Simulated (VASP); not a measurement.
# MoPd (P1) in VASP: single point with PBEsol

Aim: the single point of MoPd with PBEsol.

All numbers are computed with VASP 6.6.1; they aren't measurements. Logs are shortened: lines on timing, memory, paths and dates and some standing lists are left out, and cuts for length are marked.

### Step 1. The cell of the first run

The typed cell holds 8 atoms: a = 5.588 Å, b = 5.588 Å, c = 4.566 Å, α = 90.00°, β = 90.00°, γ = 120.00°.

### Step 2. Single point, PBEsol

INCAR reads:

```
ALGO = Normal
EDIFF = 1E-6
ENCUT = 400
GGA = PS
GGA_COMPAT = False
ISIF = 2
ISMEAR = 1
LASPH = True
LCHARG = False
LREAL = False
LWAVE = False
NBANDS = 58
NELM = 120
PREC = Accurate
SIGMA = 0.1
```

KPOINTS reads:

```
k-points
0
Gamma
  2 2 2
```

POSCAR reads:

```
MoPd
1.0
    5.5877920000      0.0000000000      0.0000000000
   -2.7938960000      4.8391698231      0.0000000000
    0.0000000000      0.0000000000      4.5663710000
Mo Pd
4 4
Direct
    0.3261847058      0.1629721685      0.5041848330
    0.3170475906      0.6554721401      0.5040591314
    0.8387054352      0.1701539789      0.5131098634
    0.8286066720      0.6683898516      0.4803803721
    0.1758292631      0.3419638203      0.0306330782
    0.1796772082      0.8506543789     -0.0047893612
    0.6803929036      0.3305312809     -0.0252250638
    0.6555786185      0.8314246342     -0.0050574077
```

Potentials or basis: VASP PAW PBE potentials, release 64 (Mo_sv, Pd).

Command:

```bash
$ cat potpaw_PBE.64/Mo_sv/POTCAR potpaw_PBE.64/Pd/POTCAR > POTCAR
$ mpirun -np 1 vasp_std > vasp.out
```

OUTCAR:

```text
EDIFF = 1E-6
   ENCUT = 400
   GGA = PS
   ISIF = 2
   ISMEAR = 1
   LASPH = True
   LREAL = False
   NELM = 120
   PREC = Accurate

 ion  position               nearest neighbor table
   1  0.326  0.163  0.504-   5 2.69   6 2.70   3 2.74   7 2.75   6 2.77   4 2.77   2 2.78   2 2.81
                             4 2.82   3 2.84   5 2.89   7 2.96
   2  0.317  0.655  0.504-   5 2.64   3 2.69   6 2.77   4 2.77   8 2.78   1 2.78   1 2.81   4 2.83
                             6 2.83   8 2.84   5 2.84   3 2.90
   3  0.839  0.170  0.513-   7 2.61   2 2.69   5 2.74   1 2.74   8 2.74   4 2.78   4 2.82   1 2.84
                             5 2.87   8 2.88   2 2.90   7 2.90
   4  0.829  0.668  0.480-   8 2.75   2 2.77   1 2.77   3 2.78   7 2.79   6 2.79   3 2.82   1 2.82
                             2 2.83   7 2.83   8 2.86   6 2.90
   5  0.176  0.342  0.031-   2 2.64   1 2.69   8 2.71   3 2.74   7 2.75   6 2.76   6 2.84   2 2.84
                             7 2.86   3 2.87   8 2.88   1 2.89
   6  0.180  0.851  0.995-   1 2.70   8 2.71   7 2.74   5 2.76   2 2.77   1 2.77   4 2.79   2 2.83
                             5 2.84   7 2.85   8 2.88   4 2.90
   7  0.680  0.331  0.975-   3 2.61   8 2.72   6 2.74   5 2.75   1 2.75   4 2.79   4 2.83   6 2.85
                             5 2.86   8 2.87   3 2.90   1 2.96
   8  0.656  0.831  0.995-   5 2.71   6 2.71   7 2.72   3 2.74   4 2.75   2 2.78   2 2.84   4 2.86
                             7 2.87   6 2.88   3 2.88   5 2.88

  LATTYP: Found a hexagonal cell.
 ALAT       =     5.5877920000
 C/A-ratio  =     0.8172048995

  Lattice vectors:

 A1 = (   5.5877920000,   0.0000000000,   0.0000000000)
 A2 = (  -2.7938960000,   4.8391698231,   0.0000000000)
 A3 = (   0.0000000000,   0.0000000000,   4.5663710000)

Analysis of symmetry for initial positions (statically):
=====================================================================
 Subroutine PRICEL returns:
 Original cell was already a primitive cell.

 Routine SETGRP: Setting up the symmetry group for a
 hexagonal supercell.

 Subroutine GETGRP returns: Found  1 space group operations
 (whereof  1 operations were pure point group operations)
 out of a pool of 24 trial point group operations.

The static configuration has the point symmetry C_1 .

Analysis of symmetry for dynamics (positions and initial velocities):
=====================================================================
 Subroutine PRICEL returns:
 Original cell was already a primitive cell.

 Routine SETGRP: Setting up the symmetry group for a
 hexagonal supercell.

 Subroutine GETGRP returns: Found  1 space group operations
 (whereof  1 operations were pure point group operations)
 out of a pool of 24 trial point group operations.

The dynamic configuration has the point symmetry C_1 .

 Subroutine INISYM returns: Found  1 space group operations
 (whereof  1 operations are pure point group operations),
 and found     1 'primitive' translations

----------------------------------------------------------------------------------------

                                     Primitive cell

  volume of cell :     123.4759

  direct lattice vectors                    reciprocal lattice vectors
     5.587792000  0.000000000  0.000000000     0.178961565  0.103323508  0.000000000
    -2.793896000  4.839169823  0.000000000     0.000000000  0.206647015  0.000000000
     0.000000000  0.000000000  4.566371000     0.000000000  0.000000000  0.218992281

  length of vectors
     5.587792000  5.587792000  4.566371000     0.206647015  0.206647015  0.218992281

  position of ions in fractional coordinates (direct lattice)
     0.326184706  0.162972168  0.504184833
     0.317047591  0.655472140  0.504059131
     0.838705435  0.170153979  0.513109863
     0.828606672  0.668389852  0.480380372
     0.175829263  0.341963820  0.030633078
     0.179677208  0.850654379  0.995210639
     0.680392904  0.330531281  0.974774936
     0.655578619  0.831424634  0.994942592

  ion indices of the primitive-cell ions
   primitive index   ion index
                 1           1
                 2           2
                 3           3
                 4           4
                 5           5
                 6           6
                 7           7
                 8           8

----------------------------------------------------------------------------------------

 KPOINTS: k-points

Automatic generation of k-mesh.
 Grid dimensions read from file:
 generate k-points for:    2    2    2

 Generating k-lattice:

  Cartesian coordinates                     Fractional coordinates (reciprocal lattice)
     0.089480782  0.051661754  0.000000000     0.500000000  0.000000000  0.000000000
     0.000000000  0.103323508  0.000000000     0.000000000  0.500000000  0.000000000
     0.000000000  0.000000000  0.109496140     0.000000000  0.000000000  0.500000000

  Length of vectors
     0.103323508  0.103323508  0.109496140

  Shift w.r.t. Gamma in fractional coordinates (k-lattice)
     0.000000000  0.000000000  0.000000000

 Subroutine IBZKPT returns following result:
 ===========================================

 Found      8 irreducible k-points:

 Following reciprocal coordinates:
            Coordinates               Weight
  0.000000  0.000000  0.000000      1.000000
  0.500000  0.000000  0.000000      1.000000
  0.000000  0.500000  0.000000      1.000000
  0.500000  0.500000  0.000000      1.000000
  0.000000  0.000000  0.500000      1.000000
  0.500000  0.000000  0.500000      1.000000
  0.000000  0.500000  0.500000      1.000000
  0.500000  0.500000  0.500000      1.000000
   k-points           NKPTS =      8   k-points in BZ     NKDIM =      8   number of bands    NBANDS=     58
   number of dos      NEDOS =    301   number of ions     NIONS =      8
   total plane-waves  NPLWV =  38880
   dimension x,y,z NGX =    36 NGY =   36 NGZ =   30
   dimension x,y,z NGXF=    72 NGYF=   72 NGZF=   60
   ions per type =               4   4
   NGX,Y,Z   is equivalent  to a cutoff of  10.71, 10.71, 10.92 a.u.
   NGXF,Y,Z  is equivalent  to a cutoff of  21.42, 21.42, 21.84 a.u.
 SYSTEM =  unknown system
   PREC   = accura    normal or accurate (medium, high low for compatibility)
   ISTART =      0    job   : 0-new  1-cont  2-samecut
   ICHARG =      2    charge: 1-file 2-atom 10-const
   ISPIN  =      1    spin polarized calculation?
   LNONCOLLINEAR =      F non collinear calculations
   LSORBIT =      F    spin-orbit coupling
   LASPH  =      T    aspherical Exc in radial PAW
   ENCUT  =  400.0 eV  29.40 Ry    5.42 a.u.   9.11  9.11  7.45*2*pi/ulx,y,z
   NELM   =    120;   NELMIN=  2; NELMDL= -5     # of ELM steps
   EDIFF  = 0.1E-05   stopping-criterion for ELM
   LREAL  =      F    real-space projection
   EDIFFG = 0.1E-04   stopping-criterion for IOM
   NSW    =      0    number of steps for IOM
   IBRION =     -1    ionic relax: 0-MD 1-quasi-New 2-CG
   NFREE  =      0    steps in history (QN), initial steepest desc. (CG)
   ISIF   =      2    stress and relaxation
   ISYM   =      2    0-nonsym 1-usesym 2-fastsym
   POTIM  = 0.5000    time-step for ionic-motion
   TEBEG  =    0.0;   TEEND  =   0.0 temperature during run
   PSTRESS=    0.0 pullay stress
   NELECT =      96.0000    total number of electrons
   NUPDOWN=      -1.0000    fix difference up-down
   EMIN   =  10.00;   EMAX   =-10.00  energy-range for DOS
   EFERMI =   0.00;   METHOD = LEGACY
   ISMEAR =     1;   SIGMA  =   0.10  broadening in eV -4-tet -1-fermi 0-gaus
   EFERMI_NEDOS =   21; number of points for ismear=-14 and -15
   IALGO  =     38    algorithm
   IMIX   =      4    mixing-type and parameters
     AMIX     =   0.40;   BMIX     =  1.00
     AMIX_MAG =   1.60;   BMIX_MAG =  1.00
  volume/ion in A,a.u.               =      15.43       104.16
  Fermi-wavevector in a.u.,A,eV,Ry     =   1.505351  2.844701 30.831918  2.266082
  Thomas-Fermi vector in A             =   2.616211
   LORBIT       =      0    0 simple, 1 ext, 2 COOP (PROOUT), +10 PAW based schemes
   GGA     = PS    functional components
   LHFCALC =     F    Hartree Fock is set to
   AEXX    =    0.0000 exact exchange contribution
   IVDW    =     0    specifies the selected vdW correction
   LEPSILON=     F    determine dielectric tensor
   LRPA    =     F    only Hartree local field effects (RPA)
 non-spin polarized calculation
 Methfessel and Paxton  Order N= 1 SIGMA  =   0.10
  energy-cutoff  :      400.00
  volume of cell :      123.48
 maximum number of plane-waves:      2289
   NGX = 19   NGY = 19   NGZ = 15

 number of electron      95.9999998 magnetization

 Free energy of the ion-electron system (eV)
  ---------------------------------------------------
  ext. energy  EPLUGINS =         0.00000000
  ---------------------------------------------------
  free energy    TOTEN  =       -70.63542740 eV

  energy without entropy =      -70.63022157  energy(sigma->0) =      -70.63369213

 E-fermi :  11.1968     XC(G=0): -13.3661

 val. band max:       11.1852905723   @ k =   0.5000   0.0000   0.0000
 cond. band min:      11.2469382104   @ k =   0.0000   0.0000   0.5000
 fundamental gap:      0.0616476381
 Fermi energy:        11.1968488516

 k-point     1 :       0.0000    0.0000    0.0000
  band No.  band energies     occupation
      1     -49.7174      2.00000
      2     -49.5638      2.00000
      3     -49.5388      2.00000
      4     -49.5196      2.00000
      5     -24.2376      2.00000
      6     -24.2161      2.00000
[... 50 lines left out ...]
     57      14.0639      0.00000
     58      14.0742      0.00000

 k-point     2 :       0.5000    0.0000    0.0000
  band No.  band energies     occupation
      1     -49.6552      2.00000
      2     -49.6049      2.00000
      3     -49.5607      2.00000
      4     -49.5206      2.00000
      5     -24.0497      2.00000
      6     -24.0046      2.00000
[... 50 lines left out ...]
     57      13.3221      0.00000
     58      13.4777      0.00000

 k-point     3 :       0.0000    0.5000    0.0000
  band No.  band energies     occupation
      1     -49.6391      2.00000
      2     -49.6311      2.00000
      3     -49.5434      2.00000
      4     -49.5277      2.00000
      5     -24.0280      2.00000
      6     -24.0158      2.00000
[... 50 lines left out ...]
     57      13.3088      0.00000
     58      13.3673      0.00000

 k-point     4 :       0.5000    0.5000    0.0000
  band No.  band energies     occupation
      1     -49.6414      2.00000
      2     -49.6285      2.00000
      3     -49.5442      2.00000
      4     -49.5273      2.00000
      5     -24.0194      2.00000
      6     -24.0132      2.00000
[... 50 lines left out ...]
     57      13.2983      0.00000
     58      13.4078      0.00000

 k-point     5 :       0.0000    0.0000    0.5000
  band No.  band energies     occupation
      1     -49.7163      2.00000
      2     -49.5640      2.00000
      3     -49.5388      2.00000
      4     -49.5198      2.00000
      5     -24.2333      2.00000
      6     -24.2120      2.00000
[... 50 lines left out ...]
     57      13.3592      0.00000
     58      13.6243      0.00000

 k-point     6 :       0.5000    0.0000    0.5000
  band No.  band energies     occupation
      1     -49.6546      2.00000
      2     -49.6044      2.00000
      3     -49.5608      2.00000
      4     -49.5208      2.00000
      5     -24.0476      2.00000
      6     -24.0006      2.00000
[... 50 lines left out ...]
     57      13.1122     -0.00000
     58      13.1502     -0.00000

 k-point     7 :       0.0000    0.5000    0.5000
  band No.  band energies     occupation
      1     -49.6387      2.00000
      2     -49.6307      2.00000
      3     -49.5435      2.00000
      4     -49.5277      2.00000
      5     -24.0255      2.00000
      6     -24.0141      2.00000
[... 50 lines left out ...]
     57      13.0667     -0.00000
     58      13.1397     -0.00000

 k-point     8 :       0.5000    0.5000    0.5000
  band No.  band energies     occupation
      1     -49.6410      2.00000
      2     -49.6280      2.00000
      3     -49.5442      2.00000
      4     -49.5274      2.00000
      5     -24.0167      2.00000
      6     -24.0114      2.00000
[... 50 lines left out ...]
     57      13.0554     -0.00000
     58      13.1562     -0.00000

------------------------ aborting loop because EDIFF is reached ----------------------------------------

  FORCE on cell =-STRESS in cart. coord.  units (eV):
  Direction    XX          YY          ZZ          XY          YZ          ZX
  --------------------------------------------------------------------------------------
  -------------------------------------------------------------------------------------
  Total       -7.2347637     -6.6405547     -7.0816843     -1.3455141      0.1832131     -0.2502608
  in kB      -93.8755829    -86.1653494    -91.8892818    -17.4588873      2.3773044     -3.2472904
  external PRESSURE =     -90.6434047 kB  Pullay stress =       0.0000000 kB

 VOLUME and BASIS-vectors are now :
 -----------------------------------------------------------------------------
  energy-cutoff  :      400.00
  volume of cell :      123.48
      direct lattice vectors                 reciprocal lattice vectors
     5.587792000  0.000000000  0.000000000     0.178961565  0.103323508  0.000000000
    -2.793896000  4.839169823  0.000000000     0.000000000  0.206647015  0.000000000
     0.000000000  0.000000000  4.566371000     0.000000000  0.000000000  0.218992281

 POSITION                                       TOTAL-FORCE (eV/Angst)
 -----------------------------------------------------------------------------------
      1.36732      0.78865      2.30230         0.968129      0.063846     -0.153809
     -0.05972      3.17194      2.30172         0.346515      0.840901      0.162522
      4.21112      0.82340      2.34305        -0.282947     -0.381035     -0.720961
      2.76267      3.23445      2.19360        -0.172786     -0.046970      0.546859
      0.02709      1.65482      0.13988        -0.249157     -0.417403     -1.218298
     -1.37264      4.11646      4.54450        -0.819845     -0.651725      0.154025
      2.87842      1.59950      4.45118        -0.646139      0.674343      1.079295
      1.34032      4.02341      4.54328         0.856230     -0.081957      0.150368
 -----------------------------------------------------------------------------------
    total drift:                               -0.000031     -0.000365     -0.000125

  FREE ENERGIE OF THE ION-ELECTRON SYSTEM (eV)
  ---------------------------------------------------
  free  energy   TOTEN  =       -70.6354274022 eV

  energy  without entropy=      -70.6302215708  energy(sigma->0) =      -70.63369213
```

It took 27 s on 1 thread of Intel Xeon 6975P-C (Granite Rapids), shared host; peak memory 0.19 GiB.

Results:

- Free energy: -70.6354 eV
- Pressure: -9.1 GPa
- Largest force: 1.427 eV/Å
- Band gap on the k mesh: zero (bands 48 and 49 overlap by 1.23 eV)

Forces on the atoms (eV/Å):
```
Mo   0.968  0.064 -0.154
Mo   0.347  0.841  0.163
Mo  -0.283 -0.381 -0.721
Mo  -0.173 -0.047  0.547
Pd  -0.249 -0.417 -1.218
Pd  -0.820 -0.652  0.154
Pd  -0.646  0.674  1.079
Pd   0.856 -0.082  0.150
```

Stress tensor (GPa, compression positive):
```
-9.39 -1.75 -0.32
-1.75 -8.62  0.24
-0.32  0.24 -9.19
```

Caveat: the k points lie up to 0.69 Å⁻¹ apart, too coarse for converged energies and pressures of a metal; the PAW data sets were made with another functional, which shifts forces and pressure a little.
